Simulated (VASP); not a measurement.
# Mg (Magnesium): structure and properties in VASP, part 2 of 5

Aim: relax Mg (Magnesium) with PBE + D3(BJ), compute its properties on that cell and hold them against experiment. The start is a cell from a database of measured crystal structures.

VASP 6.6.1; PBE with D3(BJ); plane waves and PAW (Mg).

Still holding for the runs below: The k-mesh is coarse for a metal.

So far. Step 2 (Relaxing cell and atoms (PBE + D3(BJ))): It ends with forces that vanish by symmetry and a pressure of -0.01 GPa. The volume lies -6.5 % from that of the database's start, which holds the thermal and zero-point expansion of its experiment. Step 3 (Second relaxation): It ends with forces that vanish by symmetry and a pressure of -0.01 GPa. The volume moved by under 0.01 %: the run met its threshold at the first step.

### 4. Density, ELF and potential (PBE + D3(BJ))

A single point on the relaxed cell gives a clean self-consistent state, with density, ELF and potential written out.

Contents of INCAR:

```
SYSTEM = Mg
PREC = Accurate
ENCUT = 400
EDIFF = 1E-06
NELM = 100
ISMEAR = 1
SIGMA = 0.2
LREAL = .FALSE.
ALGO = Normal
GGA = PE
IVDW = 12
NBANDS = 8
LORBIT = 11
LWAVE = .FALSE.
LCHARG = .TRUE.
ISIF = 2
LELF = .TRUE.
LVHAR = .TRUE.
```

Contents of POSCAR:

```
Mg
1.0
    3.1073943345      0.0000000000      0.0000000000
   -1.5536971672      2.6910824333      0.0000000000
    0.0000000000      0.0000000000      5.1960078303
Mg
2
Direct
    0.3333333333      0.6666666667      0.2500000000
    0.6666666667      0.3333333333      0.7500000000
```

Contents of KPOINTS:

```
Automatic mesh
0
Gamma
10 10 5
0 0 0
```

PAW data sets: Mg (PBE family, release 64).

Launch:

```console
> mpirun -np 2 vasp_std
```

Output:

```text
[banner, memory and clock lines left out]
running    2 mpi-ranks, on    1 nodes
 distrk:  each k-point on    2 cores,    1 groups
 distr:  one band on    1 cores,    2 groups

 POSCAR found type information on POSCAR Mg
 POSCAR found :  1 types and       2 ions
 LDA part: xc-table for (Slater+PW92), standard interpolation
 POSCAR, INCAR and KPOINTS ok, starting setup
 FFT: planning ... GRIDC
 FFT: planning ... GRID_SOFT
 FFT: planning ... GRID
 WAVECAR not read
 entering main loop
       N       E                     dE             d eps       ncg     rms          rms(c)
[... 2 cycles as in an earlier step ...]
DAV:   3    -0.300618502539E+01   -0.95160E-02   -0.95109E-02   864   0.176E+00
DAV:   4    -0.300621508359E+01   -0.30058E-04   -0.30058E-04   976   0.845E-02
DAV:   5    -0.300621517333E+01   -0.89739E-07   -0.89948E-07   864   0.376E-03    0.944E-01
DAV:   6    -0.299977115461E+01    0.64440E-02   -0.49102E-04   832   0.181E-01    0.604E-01
DAV:   7    -0.299243571684E+01    0.73354E-02   -0.18435E-03   720   0.312E-01    0.324E-02
DAV:   8    -0.299244377667E+01   -0.80598E-05   -0.14687E-05  1024   0.238E-02    0.705E-03
DAV:   9    -0.299244284228E+01    0.93439E-06   -0.10872E-06   752   0.554E-03
   1 F= -.35915808E+01 E0= -.35911779E+01  d E =-.120874E-02
```

Wall time 2.2 s (2 MPI ranks of Intel Xeon 6975P-C (Granite Rapids), shared host); peak memory 0.24 GiB.

From OUTCAR (step 4):

```text
 Found     42 irreducible k-points:

   NELECT =       4.0000    total number of electrons

 E-fermi :   2.9820

 Edisp (eV)   -0.59914

  Total      -0.00224    -0.00224    -0.00369    -0.00000    -0.00000     0.00000
  in kB      -0.08254    -0.08254    -0.13625    -0.00000    -0.00000     0.00000
  external pressure =       -0.10 kB  Pullay stress =        0.00 kB

  FREE ENERGIE OF THE ION-ELECTRON SYSTEM (eV)
  ---------------------------------------------------
  free  energy   TOTEN  =        -3.5915808366 eV

  energy  without entropy=       -3.5903720959  energy(sigma->0) =       -3.59117792

[... 18 parts as in an earlier step ...]
```

This step gave:

```yaml
scf_cycles: 9
```

Valence electrons inside each PAW sphere by angular momentum. Sphere charges, by row:

```csv
atom,s (e),p (e),d (e),tot (e)
Mg1,0.213,0.136,0.013,0.361
Mg2,0.213,0.136,0.013,0.361
```

Electrostatic potential energy in the ac plane at fractional y = 0.333, with atoms of Mg within 0.2 Å of it. With pseudopotentials it is smooth inside the atoms' cores, unlike the true potential.

Ten even steps from '0' (-24 eV) to '9' (2 eV):
```
9999999988778889
9999998876556778
8999998653223467
8999987521001246
7899986310000125
7899875200000024
7899875200000024
7899986310000125
8999987521001246
8999998653223467
9999998876556778
9999999988778889
9999999999999999
9999999999999999
9988999999999999
8888889999999999
8777778999999998
7666678899999998
7655667899999988
7655667899999988
7666678899999998
8777778999999998
8888889999999999
9988999999999999
9999999999999999
9999999999999999
```
Columns run along a (3.1 Å; values clipped at the 3rd and 97th percentile), rows up along c (5.2 Å). Atoms in or near the plane, at fractional coordinates: Mg at (0.67, 0.75).

ELF in the ac plane at fractional y = 0.333, with atoms of Mg within 0.2 Å of it. It is the smooth field of the valence electrons, not physical close to the nuclei.

Values, 23 rows by 16 columns, each cell a mean:
```
0.54 0.54 0.53 0.53 0.54 0.54 0.54 0.54 0.53 0.52 0.52 0.52 0.52 0.53 0.54 0.54
0.54 0.55 0.56 0.56 0.56 0.55 0.53 0.50 0.44 0.39 0.36 0.35 0.38 0.42 0.48 0.52
0.55 0.57 0.59 0.59 0.58 0.56 0.51 0.42 0.30 0.21 0.16 0.15 0.18 0.26 0.38 0.48
0.54 0.59 0.61 0.61 0.60 0.56 0.47 0.32 0.17 0.07 0.04 0.03 0.05 0.12 0.27 0.43
0.53 0.60 0.63 0.63 0.61 0.56 0.44 0.26 0.10 0.02 0.01 0.00 0.01 0.06 0.19 0.39
0.53 0.61 0.63 0.64 0.62 0.56 0.43 0.24 0.08 0.01 0.00 0.00 0.01 0.04 0.18 0.38
0.54 0.60 0.62 0.63 0.61 0.56 0.45 0.27 0.11 0.03 0.01 0.01 0.02 0.07 0.21 0.40
0.54 0.59 0.60 0.61 0.59 0.56 0.49 0.36 0.21 0.11 0.06 0.06 0.08 0.17 0.30 0.45
0.55 0.57 0.57 0.57 0.57 0.56 0.52 0.46 0.37 0.29 0.24 0.23 0.27 0.34 0.43 0.50
0.54 0.55 0.55 0.55 0.55 0.55 0.54 0.52 0.49 0.46 0.44 0.43 0.45 0.48 0.51 0.53
0.54 0.53 0.53 0.52 0.53 0.54 0.55 0.55 0.56 0.56 0.55 0.55 0.55 0.55 0.55 0.55
0.54 0.52 0.51 0.51 0.52 0.53 0.55 0.57 0.59 0.60 0.60 0.60 0.60 0.59 0.58 0.56
0.54 0.52 0.50 0.50 0.51 0.53 0.56 0.59 0.61 0.63 0.63 0.63 0.63 0.62 0.60 0.57
0.55 0.51 0.48 0.47 0.49 0.53 0.57 0.61 0.63 0.65 0.66 0.66 0.66 0.64 0.62 0.59
0.54 0.48 0.44 0.43 0.46 0.52 0.58 0.63 0.66 0.68 0.69 0.69 0.68 0.67 0.64 0.60
0.54 0.46 0.40 0.39 0.43 0.50 0.58 0.64 0.68 0.70 0.71 0.71 0.71 0.69 0.66 0.61
0.53 0.44 0.37 0.36 0.41 0.49 0.58 0.65 0.69 0.71 0.72 0.72 0.72 0.70 0.67 0.61
0.53 0.44 0.38 0.37 0.41 0.49 0.58 0.65 0.69 0.71 0.72 0.72 0.71 0.70 0.67 0.61
0.54 0.47 0.41 0.40 0.44 0.51 0.58 0.64 0.67 0.69 0.70 0.70 0.70 0.68 0.65 0.61
0.55 0.49 0.45 0.45 0.47 0.52 0.58 0.62 0.65 0.67 0.68 0.68 0.67 0.66 0.63 0.60
0.55 0.51 0.49 0.48 0.50 0.53 0.57 0.60 0.63 0.64 0.65 0.65 0.65 0.63 0.61 0.58
0.54 0.52 0.50 0.50 0.51 0.53 0.56 0.58 0.60 0.62 0.62 0.62 0.62 0.61 0.59 0.57
0.54 0.53 0.51 0.51 0.52 0.54 0.55 0.57 0.58 0.59 0.59 0.59 0.59 0.58 0.57 0.55
```
Columns run along a (3.1 Å), rows up along c (5.2 Å). Atoms in or near the plane, at fractional coordinates: Mg at (0.67, 0.75).

Valence density in the ac plane at fractional y = 0.333, with atoms of Mg within 0.2 Å of it. It is the smooth field of the valence electrons, not physical close to the nuclei.

Values in e/Å³, 23 rows by 16 columns, each cell a mean:
```
0.10 0.09 0.09 0.09 0.09 0.10 0.10 0.10 0.10 0.10 0.09 0.09 0.10 0.10 0.10 0.10
0.10 0.10 0.10 0.10 0.10 0.10 0.10 0.09 0.09 0.08 0.08 0.08 0.08 0.09 0.09 0.10
0.10 0.10 0.10 0.10 0.10 0.10 0.09 0.09 0.07 0.06 0.05 0.05 0.06 0.07 0.08 0.09
0.10 0.10 0.10 0.10 0.10 0.10 0.09 0.07 0.06 0.04 0.04 0.04 0.04 0.05 0.07 0.09
0.10 0.10 0.11 0.11 0.11 0.10 0.09 0.07 0.05 0.03 0.03 0.03 0.03 0.04 0.06 0.08
0.10 0.10 0.11 0.11 0.11 0.10 0.09 0.06 0.04 0.03 0.02 0.02 0.03 0.04 0.06 0.08
0.10 0.10 0.11 0.11 0.10 0.10 0.09 0.07 0.05 0.04 0.03 0.03 0.03 0.04 0.06 0.08
0.10 0.10 0.10 0.10 0.10 0.10 0.09 0.08 0.06 0.05 0.04 0.04 0.05 0.06 0.07 0.09
0.10 0.10 0.10 0.10 0.10 0.10 0.10 0.09 0.08 0.07 0.06 0.06 0.07 0.08 0.09 0.09
0.10 0.10 0.09 0.09 0.10 0.10 0.10 0.10 0.09 0.09 0.09 0.09 0.09 0.09 0.10 0.10
0.10 0.09 0.09 0.09 0.09 0.10 0.10 0.10 0.10 0.10 0.10 0.10 0.10 0.10 0.10 0.10
0.10 0.09 0.09 0.09 0.09 0.09 0.10 0.10 0.10 0.10 0.10 0.10 0.10 0.10 0.10 0.10
0.10 0.09 0.09 0.09 0.09 0.10 0.10 0.10 0.10 0.10 0.10 0.10 0.10 0.10 0.10 0.10
0.10 0.09 0.09 0.09 0.09 0.10 0.10 0.10 0.10 0.11 0.11 0.11 0.11 0.11 0.10 0.10
0.10 0.09 0.09 0.09 0.09 0.10 0.10 0.11 0.11 0.11 0.11 0.11 0.11 0.11 0.11 0.10
0.10 0.09 0.08 0.08 0.09 0.09 0.10 0.11 0.11 0.11 0.11 0.11 0.11 0.11 0.11 0.10
0.10 0.09 0.08 0.08 0.08 0.09 0.10 0.11 0.11 0.11 0.11 0.11 0.11 0.11 0.11 0.11
0.10 0.09 0.08 0.08 0.09 0.09 0.10 0.11 0.11 0.11 0.11 0.11 0.11 0.11 0.11 0.10
0.10 0.09 0.09 0.09 0.09 0.09 0.10 0.11 0.11 0.11 0.11 0.11 0.11 0.11 0.11 0.10
0.10 0.09 0.09 0.09 0.09 0.10 0.10 0.10 0.11 0.11 0.11 0.11 0.11 0.11 0.11 0.10
0.10 0.09 0.09 0.09 0.09 0.10 0.10 0.10 0.10 0.11 0.11 0.11 0.11 0.10 0.10 0.10
0.10 0.09 0.09 0.09 0.09 0.10 0.10 0.10 0.10 0.10 0.10 0.10 0.10 0.10 0.10 0.10
0.10 0.09 0.09 0.09 0.09 0.09 0.10 0.10 0.10 0.10 0.10 0.10 0.10 0.10 0.10 0.10
```
Columns run along a (3.1 Å), rows up along c (5.2 Å). Atoms in or near the plane, at fractional coordinates: Mg at (0.67, 0.75).

In this run the pressure is -0.01 GPa, small enough to go on.

### 5. Bands along the symmetry lines (PBE + D3(BJ))

Levels along the symmetry lines show where the bands peak and cross; KPOINTS_OPT computes them in the converged potential.

Contents of INCAR:

```
SYSTEM = Mg
PREC = Accurate
ENCUT = 400
EDIFF = 1E-06
NELM = 100
ISMEAR = 1
SIGMA = 0.2
LREAL = .FALSE.
ALGO = Normal
GGA = PE
IVDW = 12
NBANDS = 14
LORBIT = 11
LWAVE = .FALSE.
LCHARG = .FALSE.
KPAR = 2
```

POSCAR is that of step 4.

KPOINTS is that of step 4.

Contents of KPOINTS_OPT:

```
Line mode
16
Line-mode
Reciprocal
  0.00000000   0.00000000   0.00000000 GAMMA
  0.50000000   0.00000000   0.00000000 M

  0.50000000   0.00000000   0.00000000 M
  0.33333333   0.33333333   0.00000000 K

  0.33333333   0.33333333   0.00000000 K
  0.00000000   0.00000000   0.00000000 GAMMA

  0.00000000   0.00000000   0.00000000 GAMMA
  0.00000000   0.00000000   0.50000000 A

  0.00000000   0.00000000   0.50000000 A
  0.50000000   0.00000000   0.50000000 L

  0.50000000   0.00000000   0.50000000 L
  0.33333333   0.33333333   0.50000000 H

  0.33333333   0.33333333   0.50000000 H
  0.00000000   0.00000000   0.50000000 A

  0.50000000   0.00000000   0.50000000 L
  0.50000000   0.00000000   0.00000000 M

  0.33333333   0.33333333   0.00000000 K
  0.33333333   0.33333333   0.50000000 H
```

Launch:

```console
> mpirun -np 2 vasp_std
```

Output:

```text
[... set-up lines as in an earlier step ...]
 entering main loop
       N       E                     dE             d eps       ncg     rms          rms(c)
DAV:   1     0.948131765655E+00    0.94813E+00   -0.10809E+03  1176   0.168E+02
DAV:   2    -0.294676995376E+01   -0.38949E+01   -0.37699E+01  1530   0.287E+01
DAV:   3    -0.300604813181E+01   -0.59278E-01   -0.58916E-01  1542   0.242E+00
DAV:   4    -0.300621390507E+01   -0.16577E-03   -0.16577E-03  1398   0.146E-01
DAV:   5    -0.300621516127E+01   -0.12562E-05   -0.12562E-05  1532   0.128E-02    0.944E-01
DAV:   6    -0.299977103754E+01    0.64441E-02   -0.46016E-04  1314   0.103E-01    0.604E-01
DAV:   7    -0.299243531898E+01    0.73357E-02   -0.17004E-03  1332   0.179E-01    0.323E-02
DAV:   8    -0.299244377248E+01   -0.84535E-05   -0.17318E-05  1576   0.155E-02    0.722E-03
DAV:   9    -0.299244286726E+01    0.90522E-06   -0.10887E-06  1422   0.339E-03
   1 F= -.35915809E+01 E0= -.35911779E+01  d E =-.120878E-02
 Start KPOINTS_OPT (optional k-point list driver)
k-point batch [1-42\144]
       N       E                     dE             ncg
DAV:   1     0.278935817631E+03   -0.45669E+04     1176
DAV:   2     0.117591299608E+03   -0.16134E+03     1486
DAV:   3     0.115250749201E+03   -0.23406E+01     1558
DAV:   4     0.115243924700E+03   -0.68245E-02     1478
DAV:   5     0.115243867975E+03   -0.56725E-04     1594
DAV:   6     0.115243867370E+03   -0.60492E-06     1392
[...]
k-point batch [127-144\144]
       N       E                     dE             ncg
DAV:   1     0.279441288901E+04   -0.24644E+04      504
DAV:   2     0.272837416595E+04   -0.66039E+02      614
DAV:   3     0.272714551647E+04   -0.12286E+01      618
DAV:   4     0.272714143828E+04   -0.40782E-02      642
DAV:   5     0.272714140727E+04   -0.31008E-04      618
DAV:   6     0.272714140686E+04   -0.41629E-06      554
```

Wall time 6.6 s (2 MPI ranks); peak memory 0.3 GiB; 12 s of CPU time.

From OUTCAR (step 5):

```text
   k-points           NKPTS =     42   k-points in BZ     NKDIM =     42   number of bands    NBANDS=     14

   NELECT =       4.0000    total number of electrons

 E-fermi :   2.9820

 k-point     1 :       0.0000    0.0000    0.0000
  band No.  band energies     occupation
      1      -4.2445      2.00000
      2       0.9976      2.00000
      3       1.4140      2.00000
      4      14.5134      0.00000
      5      14.5134      0.00000
      6      14.8125      0.00000
      7      14.8125      0.00000
      8      14.8314      0.00000
    ...

 Edisp (eV)   -0.59914

  Total      -0.00220    -0.00220    -0.00365    -0.00000    -0.00000     0.00000
  in kB      -0.08128    -0.08128    -0.13462    -0.00000    -0.00000     0.00000
  external pressure =       -0.10 kB  Pullay stress =        0.00 kB

 POSITION                                       TOTAL-FORCE (eV/Angst)
 -----------------------------------------------------------------------------------
     -0.00000      1.79405      1.29900         0.000000      0.000000      0.000000
      1.55370      0.89703      3.89701        -0.000000     -0.000000      0.000000
 -----------------------------------------------------------------------------------
    total drift:                                0.000000     -0.000000      0.000000

  FREE ENERGIE OF THE ION-ELECTRON SYSTEM (eV)
  ---------------------------------------------------
  free  energy   TOTEN  =        -3.5915808616 eV

  energy  without entropy=       -3.5903720849  energy(sigma->0) =       -3.59117794

[... 11 parts as in an earlier step ...]

[... 5 further parts left out ...]
```

This step gave:

```yaml
bands: 14
pressure: -0.009906 GPa
```

Electronic bands along the path, in eV, zero at the Fermi level; # counts the bands kept:

```csv
point,#1,#2,#3,#4,#5,#6
Γ,-7.23,-1.98,-1.57,11.53,11.53,11.83
0.53 of the way,-5.76,-0.63,-0.19,3.64,7.95,8.31
M,-2.22,-2.12,2.65,2.93,3.19,3.67
0.47 of the way,-1.87,-1.76,2.80,2.99,3.28,3.49
K,-0.65,-0.52,-0.52,4.20,4.20,4.23
0.47 of the way,-5.27,-0.18,0.24,3.78,4.37,8.48
Γ,-7.23,-1.98,-1.57,11.53,11.53,11.83
0.53 of the way,-6.83,-4.27,1.40,8.40,11.81,11.81
A,-5.84,-5.84,4.69,4.69,12.25,12.25
0.47 of the way,-4.73,-4.73,5.18,5.18,6.26,6.26
L,-1.18,-1.18,-0.43,-0.43,8.12,8.12
0.47 of the way,-0.84,-0.84,-0.08,-0.08,4.78,4.78
H,0.21,0.21,0.63,0.63,1.76,1.76
0.47 of the way,-3.91,-3.91,4.75,4.75,5.28,5.28
A,-5.84,-5.84,4.69,4.69,12.25,12.25
jump to L,-1.18,-1.18,-0.43,-0.43,8.12,8.12
0.47 of the way,-1.86,-1.76,0.69,0.81,5.98,6.09
M,-2.22,-2.12,2.65,2.93,3.19,3.67
jump to K,-0.65,-0.52,-0.52,4.20,4.20,4.23
0.53 of the way,-0.29,-0.21,-0.21,2.11,2.69,2.69
H,0.21,0.21,0.63,0.63,1.76,1.76
```

The electronic bands as a text plot (rows in eV, shown from -7.2 to 6.2 only):

```
    5.9 |         *  ***          *         *
    5.3 |      *   ** *   *          **             ***      *
    4.8 |   *  *     **   *        **              *   **  *
    4.2 |       *    **                      *    **         *
    3.7 |    *  ** ** *  *        *    *                    **
    3.1 |        ***   ***              *        **           *
    2.5 |       ****             *            * *           * **
    2.0 |     ***      **                      * *              *
    1.4 |           *                    *      *          *   *
    0.9 |      *       ***                     *                *
    0.3 |     *          *      *             **          *     *
   -0.2 |   ** *     **   *               *****          *   ***
   -0.8 |  ***       *    **   *            **  *            *
   -1.4 |***    *   * *    ****           **     *       *
   -1.9 |**      ***         **                           ***
   -2.5 |                                *                  *
   -3.0 |       *      *       *                  *
   -3.6 |                       *       *          *
   -4.2 |      *        *              *            *
   -4.7 |     *          *       *    *
   -5.3 |                         *  *               **
   -5.8 |   **            *        **                  **
   -6.4 |  *               *     **
   -6.9 |**                 *****
         Γ      M    K        Γ   A       L    H       A|L M|K  H
```

There is no gap at this level.

Of the bands kept, 4 cross the Fermi level on this path.

(Part 2 of 5 ends here.)

[Lines on the potential files, build, host, timing and source positions are cut from VASP's logs without a mark.]

[Logs are printed without paths, hosts, clocks, repeated set-up lines and the standing remarks that a program may print on its own settings, such as how far it seeks lower states.]

[Hosts, paths, dates, database ids (printed as entryN), source tags and the programs' standing remarks are cut or masked in the printed files.]

[A measured line is paired with the nearest computed mode of its activity, which favours agreement.]

[In band tables of VASP the shares of atoms and orbitals are scaled to a sum of 1 inside the atoms' spheres.]
